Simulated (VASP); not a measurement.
# ZrTa (P4/mmm) in VASP: further runs

The runs below take ZrTa through single point, with PBEsol.

Everything below comes from runs of VASP 6.6.1. Logs are shortened: lines on timing, memory, paths and dates and some standing lists are left out, and cuts for length are marked.

### Step 1. The cell of the first run

Symmetry: P4/mmm, No. 123, tetragonal system. Conventional cell: a = 3.541 Å, b = 3.541 Å, c = 4.382 Å, α = 90.00°, β = 90.00°, γ = 90.00°. Within 4.4 Å of Zr (site symmetry 4/mmm) lie 8 Ta at 3.33 Å and 6 Zr at 3.54 to 4.38 Å. Within 4.4 Å of Ta (site symmetry 4/mmm) lie 8 Zr at 3.33 Å and 6 Ta at 3.54 to 4.38 Å.

### Step 2. Single point, PBEsol (Au replaced by Ta, lengths x 1.066, strained)

INCAR reads:

```
SYSTEM = ZrTa
PREC = Accurate ; ENCUT = 500
EDIFF = 1E-6 ; ISMEAR = 0
SIGMA = 0.1 ; LREAL = .FALSE.
LASPH = .TRUE. ; NELM = 120
ALGO = Normal ; ISIF = 2
LWAVE = .FALSE. ; LCHARG = .TRUE.
GGA = PS ; LELF = .TRUE.
LVHAR = .TRUE. ; NBANDS = 18
GGA_COMPAT = .FALSE.
```

KPOINTS reads:

```
Automatic mesh
0
G
  6 6 4
  0 0 0
```

POSCAR reads:

```
ZrTa
1.0
    3.5408248472      0.0000000000      0.0000000000
    0.0000000000      3.5408248472      0.0000000000
    0.0000000000      0.0000000000      4.3818214466
Zr Ta
1 1
Direct
    0.0000000000      0.0000000000      0.0000000000
    0.5000000000      0.5000000000      0.5000000000
```

Potentials or basis: VASP PAW PBE potentials, release 64 (Zr_sv, Ta_pv).

The run is started by

```bash
cat potpaw_PBE.64/Zr_sv/POTCAR potpaw_PBE.64/Ta_pv/POTCAR > POTCAR
mpirun -np 1 vasp_std > vasp.out
```

OUTCAR:

```text
SYSTEM = ZrTa
   PREC = Accurate
   ENCUT = 500
   EDIFF = 1E-6
   ISMEAR = 0
   LREAL = .FALSE.
   LASPH = .TRUE.
   NELM = 120
   ISIF = 2
   GGA = PS

 ion  position               nearest neighbor table
   1  0.000  0.000  0.000-   2 3.33   2 3.33   2 3.33   2 3.33   2 3.33   2 3.33   2 3.33   2 3.33

   2  0.500  0.500  0.500-   1 3.33   1 3.33   1 3.33   1 3.33   1 3.33   1 3.33   1 3.33   1 3.33

  LATTYP: Found a simple tetragonal cell.
 ALAT       =     3.5408248472
 C/A-ratio  =     1.2375143182

  Lattice vectors:

 A1 = (   3.5408248472,   0.0000000000,   0.0000000000)
 A2 = (   0.0000000000,   3.5408248472,   0.0000000000)
 A3 = (   0.0000000000,   0.0000000000,   4.3818214466)

Analysis of symmetry for initial positions (statically):
=====================================================================
 Subroutine PRICEL returns:
 Original cell was already a primitive cell.

 Routine SETGRP: Setting up the symmetry group for a
 simple tetragonal supercell.

 Subroutine GETGRP returns: Found 16 space group operations
 (whereof 16 operations were pure point group operations)
 out of a pool of 16 trial point group operations.

The static configuration has the point symmetry D_4h.

Analysis of symmetry for dynamics (positions and initial velocities):
=====================================================================
 Subroutine PRICEL returns:
 Original cell was already a primitive cell.

 Routine SETGRP: Setting up the symmetry group for a
 simple tetragonal supercell.

 Subroutine GETGRP returns: Found 16 space group operations
 (whereof 16 operations were pure point group operations)
 out of a pool of 16 trial point group operations.

The dynamic configuration has the point symmetry D_4h.

 Subroutine INISYM returns: Found 16 space group operations
 (whereof 16 operations are pure point group operations),
 and found     1 'primitive' translations

----------------------------------------------------------------------------------------

                                     Primitive cell

  volume of cell :      54.9368

  direct lattice vectors                    reciprocal lattice vectors
     3.540824847  0.000000000  0.000000000     0.282420070  0.000000000  0.000000000
     0.000000000  3.540824847  0.000000000     0.000000000  0.282420070  0.000000000
     0.000000000  0.000000000  4.381821447     0.000000000  0.000000000  0.228215598

  length of vectors
     3.540824847  3.540824847  4.381821447     0.282420070  0.282420070  0.228215598

  position of ions in fractional coordinates (direct lattice)
     0.000000000  0.000000000  0.000000000
     0.500000000  0.500000000  0.500000000

  ion indices of the primitive-cell ions
   primitive index   ion index
                 1           1
                 2           2

----------------------------------------------------------------------------------------

 KPOINTS: Automatic mesh

Automatic generation of k-mesh.
 Grid dimensions read from file:
 generate k-points for:    6    6    4

 Generating k-lattice:

  Cartesian coordinates                     Fractional coordinates (reciprocal lattice)
     0.047070012  0.000000000  0.000000000     0.166666667  0.000000000  0.000000000
     0.000000000  0.047070012  0.000000000     0.000000000  0.166666667  0.000000000
     0.000000000  0.000000000  0.057053899     0.000000000  0.000000000  0.250000000

  Length of vectors
     0.047070012  0.047070012  0.057053899

  Shift w.r.t. Gamma in fractional coordinates (k-lattice)
     0.000000000  0.000000000  0.000000000

 Subroutine IBZKPT returns following result:
 ===========================================

 Found     30 irreducible k-points:

 Following reciprocal coordinates:
            Coordinates               Weight
  0.000000  0.000000  0.000000      1.000000
  0.166667  0.000000  0.000000      4.000000
  0.333333  0.000000  0.000000      4.000000
  0.500000  0.000000  0.000000      2.000000
  0.166667  0.166667  0.000000      4.000000
  0.333333  0.166667  0.000000      8.000000
[... 16 lines left out ...]
  0.333333  0.000000  0.500000      4.000000
  0.500000  0.000000  0.500000      2.000000
 [... further k-points ...]
   k-points           NKPTS =     30   k-points in BZ     NKDIM =     30   number of bands    NBANDS=     18
   number of dos      NEDOS =    301   number of ions     NIONS =      2
   total plane-waves  NPLWV =  25088
   dimension x,y,z NGX =    28 NGY =   28 NGZ =   32
   dimension x,y,z NGXF=    56 NGYF=   56 NGZF=   64
   ions per type =               1   1
   NGX,Y,Z   is equivalent  to a cutoff of  13.15, 13.15, 12.14 a.u.
   NGXF,Y,Z  is equivalent  to a cutoff of  26.29, 26.29, 24.28 a.u.
 SYSTEM =  ZrTa
   PREC   = accura    normal or accurate (medium, high low for compatibility)
   ISTART =      0    job   : 0-new  1-cont  2-samecut
   ICHARG =      2    charge: 1-file 2-atom 10-const
   ISPIN  =      1    spin polarized calculation?
   LNONCOLLINEAR =      F non collinear calculations
   LSORBIT =      F    spin-orbit coupling
   LASPH  =      T    aspherical Exc in radial PAW
   ENCUT  =  500.0 eV  36.75 Ry    6.06 a.u.   6.46  6.46  7.99*2*pi/ulx,y,z
   NELM   =    120;   NELMIN=  2; NELMDL= -5     # of ELM steps
   EDIFF  = 0.1E-05   stopping-criterion for ELM
   LREAL  =      F    real-space projection
   EDIFFG = 0.1E-04   stopping-criterion for IOM
   NSW    =      0    number of steps for IOM
   IBRION =     -1    ionic relax: 0-MD 1-quasi-New 2-CG
   NFREE  =      0    steps in history (QN), initial steepest desc. (CG)
   ISIF   =      2    stress and relaxation
   ISYM   =      2    0-nonsym 1-usesym 2-fastsym
   POTIM  = 0.5000    time-step for ionic-motion
   TEBEG  =    0.0;   TEEND  =   0.0 temperature during run
   PSTRESS=    0.0 pullay stress
   NELECT =      23.0000    total number of electrons
   NUPDOWN=      -1.0000    fix difference up-down
   EMIN   =  10.00;   EMAX   =-10.00  energy-range for DOS
   EFERMI =   0.00;   METHOD = LEGACY
   ISMEAR =     0;   SIGMA  =   0.10  broadening in eV -4-tet -1-fermi 0-gaus
   EFERMI_NEDOS =   21; number of points for ismear=-14 and -15
   IALGO  =     38    algorithm
   IMIX   =      4    mixing-type and parameters
     AMIX     =   0.40;   BMIX     =  1.00
     AMIX_MAG =   1.60;   BMIX_MAG =  1.00
  volume/ion in A,a.u.               =      27.47       185.37
  Fermi-wavevector in a.u.,A,eV,Ry     =   1.224700  2.314347 20.407231  1.499889
  Thomas-Fermi vector in A             =   2.359765
   LORBIT       =      0    0 simple, 1 ext, 2 COOP (PROOUT), +10 PAW based schemes
   GGA     = PS    functional components
   LHFCALC =     F    Hartree Fock is set to
   AEXX    =    0.0000 exact exchange contribution
   IVDW    =     0    specifies the selected vdW correction
   LEPSILON=     F    determine dielectric tensor
   LRPA    =     F    only Hartree local field effects (RPA)
 non-spin polarized calculation
 Gauss-broadening in eV      SIGMA  =   0.10
  energy-cutoff  :      500.00
  volume of cell :       54.94
 maximum number of plane-waves:      1414
 NGX is ok and might be reduce to    28
   NGX = 13   NGY = 13   NGZ = 15

 number of electron      23.0000002 magnetization

 Free energy of the ion-electron system (eV)
  ---------------------------------------------------
  ext. energy  EPLUGINS =         0.00000000
  ---------------------------------------------------
  free energy    TOTEN  =       -19.61339016 eV

  energy without entropy =      -19.58625155  energy(sigma->0) =      -19.59982085

 E-fermi :   4.7622     XC(G=0): -10.5862

 val. band max:        4.7598883716   @ k =   0.5000   0.0000   0.5000
 cond. band min:       4.7867385590   @ k =   0.3333   0.0000   0.5000
 fundamental gap:      0.0268501874
 Fermi energy:         4.7621796639

 k-point     1 :       0.0000    0.0000    0.0000
  band No.  band energies     occupation
      1     -44.1665      2.00000
      2     -29.9486      2.00000
      3     -29.9075      2.00000
      4     -29.9075      2.00000
      5     -22.1495      2.00000
      6     -22.0455      2.00000
[... 10 lines left out ...]
     17       8.7583      0.00000
     18       9.1253      0.00000

 k-point     2 :       0.1667    0.0000    0.0000
  band No.  band energies     occupation
      1     -44.1633      2.00000
      2     -29.9461      2.00000
      3     -29.9285      2.00000
      4     -29.9056      2.00000
      5     -22.1466      2.00000
      6     -22.0948      2.00000
[... 10 lines left out ...]
     17       7.9040      0.00000
     18       8.8037      0.00000

 k-point     3 :       0.3333    0.0000    0.0000
  band No.  band energies     occupation
      1     -44.1569      2.00000
      2     -29.9702      2.00000
      3     -29.9411      2.00000
      4     -29.9018      2.00000
      5     -22.1919      2.00000
      6     -22.1408      2.00000
[... 10 lines left out ...]
     17       8.0084      0.00000
     18       8.0823      0.00000

 k-point     4 :       0.5000    0.0000    0.0000
  band No.  band energies     occupation
      1     -44.1538      2.00000
      2     -29.9909      2.00000
      3     -29.9386      2.00000
      4     -29.8999      2.00000
      5     -22.2397      2.00000
      6     -22.1379      2.00000
[... 375 lines left out ...]
      4     -29.9047      2.00000
      5     -22.1708      2.00000
      6     -22.0932      2.00000
[... 10 lines left out ...]
     17       7.4030      0.00000
     18       7.9879      0.00000

 k-point    23 :       0.3333    0.0000    0.5000
  band No.  band energies     occupation
      1     -44.1563      2.00000
      2     -29.9718      2.00000
      3     -29.9482      2.00000
      4     -29.9012      2.00000
      5     -22.1841      2.00000
      6     -22.1557      2.00000
[... 10 lines left out ...]
     17       8.2458      0.00000
     18       8.8066      0.00000

 k-point    24 :       0.5000    0.0000    0.5000
  band No.  band energies     occupation
      1     -44.1531      2.00000
      2     -29.9934      2.00000
      3     -29.9470      2.00000
      4     -29.8995      2.00000
      5     -22.2289      2.00000
      6     -22.1481      2.00000
[... 10 lines left out ...]
     17       8.6193      0.00000
     18       9.0245      0.00000

 [... further k-points ...]

------------------------ aborting loop because EDIFF is reached ----------------------------------------

  FORCE on cell =-STRESS in cart. coord.  units (eV):
  Direction    XX          YY          ZZ          XY          YZ          ZX
  --------------------------------------------------------------------------------------
  -------------------------------------------------------------------------------------
  Total       -8.7164640     -8.7164640     -8.4003171      0.0000000      0.0000000      0.0000000
  in kB     -254.2069126   -254.2069126   -244.9868065      0.0000000      0.0000000      0.0000000
  external PRESSURE =    -251.1335439 kB  Pullay stress =       0.0000000 kB

 VOLUME and BASIS-vectors are now :
 -----------------------------------------------------------------------------
  energy-cutoff  :      500.00
  volume of cell :       54.94
      direct lattice vectors                 reciprocal lattice vectors
     3.540824847  0.000000000  0.000000000     0.282420070  0.000000000  0.000000000
     0.000000000  3.540824847  0.000000000     0.000000000  0.282420070  0.000000000
     0.000000000  0.000000000  4.381821447     0.000000000  0.000000000  0.228215598

 POSITION                                       TOTAL-FORCE (eV/Angst)
 -----------------------------------------------------------------------------------
      0.00000      0.00000      0.00000         0.000000      0.000000      0.000000
      1.77041      1.77041      2.19091         0.000000      0.000000      0.000000
 -----------------------------------------------------------------------------------
    total drift:                               -0.000000      0.000000      0.000000

  FREE ENERGIE OF THE ION-ELECTRON SYSTEM (eV)
  ---------------------------------------------------
  free  energy   TOTEN  =       -19.6133901613 eV

  energy  without entropy=      -19.5862515472  energy(sigma->0) =      -19.59982085
```

Wall time 36 s (1 thread of Intel Xeon 8259CL, shared host); peak memory 0.18 GiB.

Results:

- Free energy: -19.6134 eV
- Pressure: -25.1 GPa
- Band gap on the k mesh: zero (an odd number of electrons rules out a gap without spin polarisation)

Caveat: the cell differs from its parent crystal (Au replaced by Ta, lengths x 1.066, strained); the cell stands under tension; the PAW data sets were made with another functional, which shifts forces and pressure a little; spin-orbit coupling is left out, which moves the levels of the heavy elements.

### Step 3. Single point, PBEsol (Au replaced by Ta, lengths x 1.066, strained)

INCAR reads:

```
SYSTEM = ZrTa
PREC = Accurate ; ENCUT = 500
EDIFF = 1E-6 ; ISMEAR = 0
SIGMA = 0.1 ; LREAL = .FALSE.
LASPH = .TRUE. ; NELM = 120
ALGO = Normal ; ISIF = 2
LWAVE = .FALSE. ; LCHARG = .FALSE.
GGA = PS ; NBANDS = 18
GGA_COMPAT = .FALSE.
```

KPOINTS reads:

```
Automatic mesh
0
G
  12 12 10
  0 0 0
```

POSCAR is that of step 2.

Potentials or basis: VASP PAW PBE potentials, release 64 (Zr_sv, Ta_pv).

The run is started by

```bash
cat potpaw_PBE.64/Zr_sv/POTCAR potpaw_PBE.64/Ta_pv/POTCAR > POTCAR
mpirun -np 1 vasp_std > vasp.out
```

OUTCAR:

```text
SYSTEM = ZrTa
   PREC = Accurate
   ENCUT = 500
   EDIFF = 1E-6
   ISMEAR = 0
   LREAL = .FALSE.
   LASPH = .TRUE.
   NELM = 120
   ISIF = 2
   GGA = PS

 ion  position               nearest neighbor table
   1  0.000  0.000  0.000-   2 3.33   2 3.33   2 3.33   2 3.33   2 3.33   2 3.33   2 3.33   2 3.33

   2  0.500  0.500  0.500-   1 3.33   1 3.33   1 3.33   1 3.33   1 3.33   1 3.33   1 3.33   1 3.33

  LATTYP: Found a simple tetragonal cell.
 ALAT       =     3.5408248472
 C/A-ratio  =     1.2375143182

  Lattice vectors:

[... 693 lines left out ...]

  FORCE on cell =-STRESS in cart. coord.  units (eV):
  Direction    XX          YY          ZZ          XY          YZ          ZX
  --------------------------------------------------------------------------------------
  -------------------------------------------------------------------------------------
  Total       -8.7116538     -8.7116538     -8.4212671      0.0000000      0.0000000     -0.0000000
  in kB     -254.0666290   -254.0666290   -245.5977925      0.0000000      0.0000000     -0.0000000
  external PRESSURE =    -251.2436835 kB  Pullay stress =       0.0000000 kB

 VOLUME and BASIS-vectors are now :
 -----------------------------------------------------------------------------
  energy-cutoff  :      500.00
  volume of cell :       54.94
      direct lattice vectors                 reciprocal lattice vectors
     3.540824847  0.000000000  0.000000000     0.282420070  0.000000000  0.000000000
     0.000000000  3.540824847  0.000000000     0.000000000  0.282420070  0.000000000
     0.000000000  0.000000000  4.381821447     0.000000000  0.000000000  0.228215598

 POSITION                                       TOTAL-FORCE (eV/Angst)
 -----------------------------------------------------------------------------------
      0.00000      0.00000      0.00000         0.000000      0.000000      0.000000
      1.77041      1.77041      2.19091         0.000000      0.000000      0.000000
 -----------------------------------------------------------------------------------
    total drift:                                0.000000      0.000000      0.000000

  FREE ENERGIE OF THE ION-ELECTRON SYSTEM (eV)
  ---------------------------------------------------
  free  energy   TOTEN  =       -19.6336543178 eV

  energy  without entropy=      -19.6116083092  energy(sigma->0) =      -19.62263131
```

OSZICAR:

```text
N       E                     dE             d eps       ncg     rms          rms(c)
DAV:   1     0.184689566452E+03    0.18469E+03   -0.12174E+04  6048   0.118E+03
DAV:   2    -0.138225824226E+02   -0.19851E+03   -0.19557E+03  7412   0.344E+02
DAV:   3    -0.209091670417E+02   -0.70866E+01   -0.69247E+01  9998   0.552E+01
DAV:   4    -0.211045376668E+02   -0.19537E+00   -0.19502E+00  8066   0.707E+00
DAV:   5    -0.211086045599E+02   -0.40669E-02   -0.40650E-02  9138   0.829E-01    0.105E+01
DAV:   6    -0.198963886489E+02    0.12122E+01   -0.23410E+00  6634   0.979E+00    0.365E+00
DAV:   7    -0.196826585260E+02    0.21373E+00   -0.14216E+00  8158   0.572E+00    0.161E+00
DAV:   8    -0.196357094165E+02    0.46949E-01   -0.34538E-01  7682   0.213E+00    0.827E-01
DAV:   9    -0.196343462537E+02    0.13632E-02   -0.21999E-02  7862   0.102E+00    0.169E-01
DAV:  10    -0.196336520834E+02    0.69417E-03   -0.45857E-03  7806   0.283E-01    0.557E-02
DAV:  11    -0.196336543270E+02   -0.22435E-05   -0.84500E-05  7352   0.776E-02    0.132E-02
DAV:  12    -0.196336544528E+02   -0.12580E-06   -0.16181E-05  8230   0.230E-02    0.306E-03
DAV:  13    -0.196336543178E+02    0.13499E-06   -0.35053E-07  3874   0.507E-03
   1 F= -.19633654E+02 E0= -.19622631E+02  d E =-.220460E-01
```

stdout:

```text
POSCAR found type information on POSCAR ZrTa
 POSCAR found :  2 types and       2 ions
 scaLAPACK will be used
 -----------------------------------------------------------------------------
|                                                                             |
|                                                                             |
|     You enforced a specific xc type in the INCAR file but a different       |
|     I HOPE YOU KNOW WHAT YOU ARE DOING!                                     |
|                                                                             |
 -----------------------------------------------------------------------------

 LDA part: xc-table for (Slater+PW92), standard interpolation
 POSCAR, INCAR and KPOINTS ok, starting setup
 FFT: planning ... GRIDC
 FFT: planning ... GRID_SOFT
 FFT: planning ... GRID
 WAVECAR not read
 entering main loop
```

Run time: 2.3 min. Hardware: 1 thread of Intel Xeon 8259CL, shared host; peak memory 0.3 GiB.

What came out:

| Quantity | Value |
| --- | --- |
| Free energy | -19.6337 eV |
| Pressure | -25.1 GPa |
| Band gap on the k mesh | zero (an odd number of electrons rules out a gap without spin polarisation) |

Levels at points of the mesh, in eV from the Fermi level:
```tsv
k point	band 8	band 9	band 10	band 11	band 12	band 13	band 14	band 15
(0.00, 0.00, 0.00)	-5.84	-2.28	-1.85	0.45	0.45	1.53	1.74	3.07
(0.50, 0.00, 0.00)	-2.94	-2.22	-0.34	-0.14	0.17	0.17	1.06	1.63
(0.50, 0.50, 0.00)	-2.77	-2.42	-1.54	-1.54	1.41	1.41	3.38	3.41
(0.00, 0.00, 0.50)	-3.96	-3.04	-0.74	-0.25	1.22	1.28	1.28	1.84
(0.50, 0.00, 0.50)	-3.20	-2.51	-0.01	0.02	0.38	0.54	1.02	1.55
(0.50, 0.50, 0.50)	-1.22	-1.12	-0.65	-0.65	-0.58	-0.58	1.55	2.71
```

Caveat: the cell differs from its parent crystal (Au replaced by Ta, lengths x 1.066, strained); the cell stands under tension; the PAW data sets were made with another functional, which shifts forces and pressure a little; spin-orbit coupling is left out, which moves the levels of the heavy elements.

The gap in the log of VASP goes by the Fermi energy; the results here count the filled bands.